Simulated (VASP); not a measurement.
# OsBr4 (P-43m) in VASP: single point with PBE

Aim: the single point of OsBr4 with PBE.

All numbers are computed with VASP 6.6.1; they aren't measurements. Logs are shortened: lines on timing, memory, paths and dates and some standing lists are left out, and cuts for length are marked.

## Step 1: The cell of the first run

It takes space group P-43m (No. 215, cubic). The conventional cell has a = 6.470 Å, b = 6.470 Å, c = 6.470 Å, α = 90.00°, β = 90.00°, γ = 90.00°. Within 3.1 Å of Os (site symmetry -43m) lie 4 Br at 2.34 Å. Within 3.1 Å of Br (site symmetry 3m) lie 1 Os at 2.34 Å.

The cell was built from a structure type or drawn by symmetry, and may not be a known phase.

## Step 2: Single point, PBE

INCAR reads:

```
SYSTEM = OsBr4
ALGO = Normal
EDIFF = 1E-6
ENCUT = 500
GGA = PE
GGA_COMPAT = .False.
ISIF = 2
ISMEAR = 0
LASPH = .True.
LCHARG = .False.
LREAL = .False.
LWAVE = .False.
NBANDS = 30
NELM = 120
PREC = Accurate
SIGMA = 0.02
```

KPOINTS reads:

```
k-points
0
Gamma
  4 4 4
  0 0 0
```

POSCAR reads:

```
OsBr4
1.0
    6.4703290130      0.0000000000      0.0000000000
    0.0000000000      6.4703290130      0.0000000000
    0.0000000000      0.0000000000      6.4703290130
Os Br
1 4
Direct
    0.0000000000      0.0000000000      0.0000000000
    0.2091770265      0.7908229735      0.7908229735
    0.7908229735      0.2091770265      0.7908229735
    0.7908229735      0.7908229735      0.2091770265
    0.2091770265      0.2091770265      0.2091770265
```

Potentials or basis: VASP PAW PBE potentials, release 64 (Os_sv_GW, Br).

Run with:

```bash
> cat potpaw_PBE.64/Os_sv_GW/POTCAR potpaw_PBE.64/Br/POTCAR > POTCAR
> mpirun -np 1 vasp_std > vasp.out
```

OUTCAR:

```text
SYSTEM = OsBr4
   EDIFF = 1E-6
   ENCUT = 500
   GGA = PE
   ISIF = 2
   ISMEAR = 0
   LASPH = .True.
   LREAL = .False.
   NELM = 120
   PREC = Accurate

 ion  position               nearest neighbor table
   1  0.000  0.000  0.000-   2 2.34   3 2.34   4 2.34   5 2.34
   2  0.209  0.791  0.791-   1 2.34
   3  0.791  0.209  0.791-   1 2.34
   4  0.791  0.791  0.209-   1 2.34
   5  0.209  0.209  0.209-   1 2.34

  LATTYP: Found a simple cubic cell.
 ALAT       =     6.4703290130

  Lattice vectors:

 A1 = (   6.4703290130,   0.0000000000,   0.0000000000)
 A2 = (   0.0000000000,   6.4703290130,   0.0000000000)
 A3 = (   0.0000000000,   0.0000000000,   6.4703290130)

Analysis of symmetry for initial positions (statically):
=====================================================================
 Subroutine PRICEL returns:
 Original cell was already a primitive cell.

 Routine SETGRP: Setting up the symmetry group for a
 simple cubic supercell.

 Subroutine GETGRP returns: Found 24 space group operations
 (whereof 24 operations were pure point group operations)
 out of a pool of 48 trial point group operations.

The static configuration has the point symmetry T_d .

Analysis of symmetry for dynamics (positions and initial velocities):
=====================================================================
 Subroutine PRICEL returns:
 Original cell was already a primitive cell.

 Routine SETGRP: Setting up the symmetry group for a
 simple cubic supercell.

 Subroutine GETGRP returns: Found 24 space group operations
 (whereof 24 operations were pure point group operations)
 out of a pool of 48 trial point group operations.

The dynamic configuration has the point symmetry T_d .

 Subroutine INISYM returns: Found 24 space group operations
 (whereof 24 operations are pure point group operations),
 and found     1 'primitive' translations

----------------------------------------------------------------------------------------

                                     Primitive cell

  volume of cell :     270.8813

  direct lattice vectors                    reciprocal lattice vectors
     6.470329013  0.000000000  0.000000000     0.154551646  0.000000000  0.000000000
     0.000000000  6.470329013  0.000000000     0.000000000  0.154551646  0.000000000
     0.000000000  0.000000000  6.470329013     0.000000000  0.000000000  0.154551646

  length of vectors
     6.470329013  6.470329013  6.470329013     0.154551646  0.154551646  0.154551646

  position of ions in fractional coordinates (direct lattice)
     0.000000000  0.000000000  0.000000000
     0.209177027  0.790822973  0.790822973
     0.790822973  0.209177027  0.790822973
     0.790822973  0.790822973  0.209177027
     0.209177027  0.209177027  0.209177027

  ion indices of the primitive-cell ions
   primitive index   ion index
                 1           1
                 2           2
                 3           3
                 4           4
                 5           5

----------------------------------------------------------------------------------------

 KPOINTS: k-points

Automatic generation of k-mesh.
 Grid dimensions read from file:
 generate k-points for:    4    4    4

 Generating k-lattice:

  Cartesian coordinates                     Fractional coordinates (reciprocal lattice)
     0.038637912  0.000000000  0.000000000     0.250000000  0.000000000  0.000000000
     0.000000000  0.038637912  0.000000000     0.000000000  0.250000000  0.000000000
     0.000000000  0.000000000  0.038637912     0.000000000  0.000000000  0.250000000

  Length of vectors
     0.038637912  0.038637912  0.038637912

  Shift w.r.t. Gamma in fractional coordinates (k-lattice)
     0.000000000  0.000000000  0.000000000

 Subroutine IBZKPT returns following result:
 ===========================================

 Found     10 irreducible k-points:

 Following reciprocal coordinates:
            Coordinates               Weight
  0.000000  0.000000  0.000000      1.000000
  0.250000  0.000000  0.000000      6.000000
  0.500000  0.000000  0.000000      3.000000
  0.250000  0.250000  0.000000     12.000000
  0.500000  0.250000  0.000000     12.000000
  0.500000  0.500000  0.000000      3.000000
  0.250000  0.250000  0.250000      8.000000
  0.500000  0.250000  0.250000     12.000000
  0.500000  0.500000  0.250000      6.000000
  0.500000  0.500000  0.500000      1.000000
   k-points           NKPTS =     10   k-points in BZ     NKDIM =     10   number of bands    NBANDS=     30
   number of dos      NEDOS =    301   number of ions     NIONS =      5
   total plane-waves  NPLWV = 110592
   dimension x,y,z NGX =    48 NGY =   48 NGZ =   48
   dimension x,y,z NGXF=    96 NGYF=   96 NGZF=   96
   ions per type =               1   4
   NGX,Y,Z   is equivalent  to a cutoff of  12.33, 12.33, 12.33 a.u.
   NGXF,Y,Z  is equivalent  to a cutoff of  24.67, 24.67, 24.67 a.u.
 SYSTEM =  OsBr4
   PREC   = accura    normal or accurate (medium, high low for compatibility)
   ISTART =      0    job   : 0-new  1-cont  2-samecut
   ICHARG =      2    charge: 1-file 2-atom 10-const
   ISPIN  =      1    spin polarized calculation?
   LNONCOLLINEAR =      F non collinear calculations
   LSORBIT =      F    spin-orbit coupling
   LASPH  =      T    aspherical Exc in radial PAW
   ENCUT  =  500.0 eV  36.75 Ry    6.06 a.u.  11.80 11.80 11.80*2*pi/ulx,y,z
   NELM   =    120;   NELMIN=  2; NELMDL= -5     # of ELM steps
   EDIFF  = 0.1E-05   stopping-criterion for ELM
   LREAL  =      F    real-space projection
   EDIFFG = 0.1E-04   stopping-criterion for IOM
   NSW    =      0    number of steps for IOM
   IBRION =     -1    ionic relax: 0-MD 1-quasi-New 2-CG
   NFREE  =      0    steps in history (QN), initial steepest desc. (CG)
   ISIF   =      2    stress and relaxation
   ISYM   =      2    0-nonsym 1-usesym 2-fastsym
   POTIM  = 0.5000    time-step for ionic-motion
   TEBEG  =    0.0;   TEEND  =   0.0 temperature during run
   PSTRESS=    0.0 pullay stress
   NELECT =      44.0000    total number of electrons
   NUPDOWN=      -1.0000    fix difference up-down
   EMIN   =  10.00;   EMAX   =-10.00  energy-range for DOS
   EFERMI =   0.00;   METHOD = LEGACY
   ISMEAR =     0;   SIGMA  =   0.02  broadening in eV -4-tet -1-fermi 0-gaus
   EFERMI_NEDOS =   21; number of points for ismear=-14 and -15
   IALGO  =     38    algorithm
   IMIX   =      4    mixing-type and parameters
     AMIX     =   0.40;   BMIX     =  1.00
     AMIX_MAG =   1.60;   BMIX_MAG =  1.00
  volume/ion in A,a.u.               =      54.18       365.60
  Fermi-wavevector in a.u.,A,eV,Ry     =   0.893236  1.687971 10.855678  0.797870
  Thomas-Fermi vector in A             =   2.015287
   LORBIT       =      0    0 simple, 1 ext, 2 COOP (PROOUT), +10 PAW based schemes
   GGA     = PE    functional components
   LHFCALC =     F    Hartree Fock is set to
   AEXX    =    0.0000 exact exchange contribution
   IVDW    =     0    specifies the selected vdW correction
   LEPSILON=     F    determine dielectric tensor
   LRPA    =     F    only Hartree local field effects (RPA)
 non-spin polarized calculation
 Gauss-broadening in eV      SIGMA  =   0.02
  energy-cutoff  :      500.00
  volume of cell :      270.88
 maximum number of plane-waves:      6931
 NGX is ok and might be reduce to    48
   NGX = 23   NGY = 23   NGZ = 23

 number of electron      43.9999985 magnetization

 Free energy of the ion-electron system (eV)
  ---------------------------------------------------
  ext. energy  EPLUGINS =         0.00000000
  ---------------------------------------------------
  free energy    TOTEN  =       -18.48542658 eV

  energy without entropy =      -18.48542658  energy(sigma->0) =      -18.48542658

 E-fermi :  -1.0682     XC(G=0):  -5.9193

 val. band max:       -1.2232636515   @ k =   0.5000   0.5000   0.5000
 cond. band min:      -0.5574439163   @ k =   0.5000   0.0000   0.0000
 fundamental gap:      0.6658197352
 Fermi energy:        -1.0681551167

 k-point     1 :       0.0000    0.0000    0.0000
  band No.  band energies     occupation
      1     -87.7221      2.00000
      2     -47.1746      2.00000
      3     -47.1746      2.00000
      4     -47.1746      2.00000
      5     -16.6483      2.00000
      6     -16.2945      2.00000
[... 22 lines left out ...]
     29       4.7435      0.00000
     30       4.9033      0.00000

 k-point     2 :       0.2500    0.0000    0.0000
  band No.  band energies     occupation
      1     -87.7221      2.00000
      2     -47.1745      2.00000
      3     -47.1745      2.00000
      4     -47.1743      2.00000
      5     -16.6373      2.00000
      6     -16.3062      2.00000
[... 22 lines left out ...]
     29       5.1048      0.00000
     30       5.1161      0.00000

 k-point     3 :       0.5000    0.0000    0.0000
  band No.  band energies     occupation
      1     -87.7220      2.00000
      2     -47.1743      2.00000
      3     -47.1743      2.00000
      4     -47.1741      2.00000
      5     -16.6254      2.00000
      6     -16.3187      2.00000
[... 22 lines left out ...]
     29       5.7389      0.00000
     30       5.7389      0.00000

 k-point     4 :       0.2500    0.2500    0.0000
  band No.  band energies     occupation
      1     -87.7221      2.00000
      2     -47.1745      2.00000
      3     -47.1744      2.00000
      4     -47.1743      2.00000
      5     -16.6269      2.00000
      6     -16.3060      2.00000
[... 154 lines left out ...]
     29       5.1398      0.00000
     30       5.3964      0.00000

 k-point     9 :       0.5000    0.5000    0.2500
  band No.  band energies     occupation
      1     -87.7221      2.00000
      2     -47.1745      2.00000
      3     -47.1745      2.00000
      4     -47.1745      2.00000
      5     -16.5975      2.00000
      6     -16.3149      2.00000
[... 22 lines left out ...]
     29       4.6214      0.00000
     30       5.4921      0.00000

 k-point    10 :       0.5000    0.5000    0.5000
  band No.  band energies     occupation
      1     -87.7221      2.00000
      2     -47.1743      2.00000
      3     -47.1743      2.00000
      4     -47.1743      2.00000
      5     -16.5889      2.00000
      6     -16.3148      2.00000
[... 22 lines left out ...]
     29       4.4546      0.00000
     30       5.5856      0.00000

------------------------ aborting loop because EDIFF is reached ----------------------------------------

  FORCE on cell =-STRESS in cart. coord.  units (eV):
  Direction    XX          YY          ZZ          XY          YZ          ZX
  --------------------------------------------------------------------------------------
  -------------------------------------------------------------------------------------
  Total       -0.2171372     -0.2171372     -0.2171372      0.0000000      0.0000000     -0.0000000
  in kB       -1.2842977     -1.2842977     -1.2842977      0.0000000      0.0000000     -0.0000000
  external PRESSURE =      -1.2842977 kB  Pullay stress =       0.0000000 kB

 VOLUME and BASIS-vectors are now :
 -----------------------------------------------------------------------------
  energy-cutoff  :      500.00
  volume of cell :      270.88
      direct lattice vectors                 reciprocal lattice vectors
     6.470329013  0.000000000  0.000000000     0.154551646  0.000000000  0.000000000
     0.000000000  6.470329013  0.000000000     0.000000000  0.154551646  0.000000000
     0.000000000  0.000000000  6.470329013     0.000000000  0.000000000  0.154551646

 POSITION                                       TOTAL-FORCE (eV/Angst)
 -----------------------------------------------------------------------------------
      0.00000      0.00000      0.00000        -0.000000     -0.000000     -0.000000
      1.35344      5.11688      5.11688         0.010325     -0.010325     -0.010325
      5.11688      1.35344      5.11688        -0.010325      0.010325     -0.010325
      5.11688      5.11688      1.35344        -0.010325     -0.010325      0.010325
      1.35344      1.35344      1.35344         0.010325      0.010325      0.010325
 -----------------------------------------------------------------------------------
    total drift:                               -0.000000     -0.000000     -0.000000

  FREE ENERGIE OF THE ION-ELECTRON SYSTEM (eV)
  ---------------------------------------------------
  free  energy   TOTEN  =       -18.4854265758 eV

  energy  without entropy=      -18.4854265758  energy(sigma->0) =      -18.48542658
```

Wall time 40 s (1 thread of Intel Xeon 6975P-C (Granite Rapids), shared host); peak memory 0.35 GiB.

What came out:

* Free energy: -18.4854 eV
* Pressure: -0.1 GPa
* Largest force: 0.018 eV/Å
* Band gap on the k mesh: 0.67 eV (least direct gap 0.72 eV)

Forces on the atoms (eV/Å):
```
Os   0.000  0.000  0.000
Br   0.010 -0.010 -0.010
Br  -0.010  0.010 -0.010
Br  -0.010 -0.010  0.010
Br   0.010  0.010  0.010
```

Levels at points of the mesh, in eV from the valence-band top:
| k point | band 19 | band 20 | band 21 | band 22 | band 23 | band 24 | band 25 | band 26 |
| --- | --- | --- | --- | --- | --- | --- | --- | --- |
| (0.00, 0.00, 0.00) | -2.34 | -2.34 | -0.35 | -0.35 | 0.83 | 0.83 | 0.83 | 3.13 |
| (0.50, 0.00, 0.00) | -2.24 | -2.24 | -0.25 | -0.22 | 0.67 | 0.78 | 0.78 | 4.40 |
| (0.50, 0.50, 0.00) | -2.33 | -2.12 | -0.19 | -0.03 | 0.69 | 0.75 | 0.75 | 5.24 |
| (0.50, 0.50, 0.50) | -2.17 | -2.17 | 0.00 | 0.00 | 0.78 | 0.78 | 0.78 | 4.57 |

Caveat: spin-orbit coupling is left out, which moves the levels of the heavy elements.
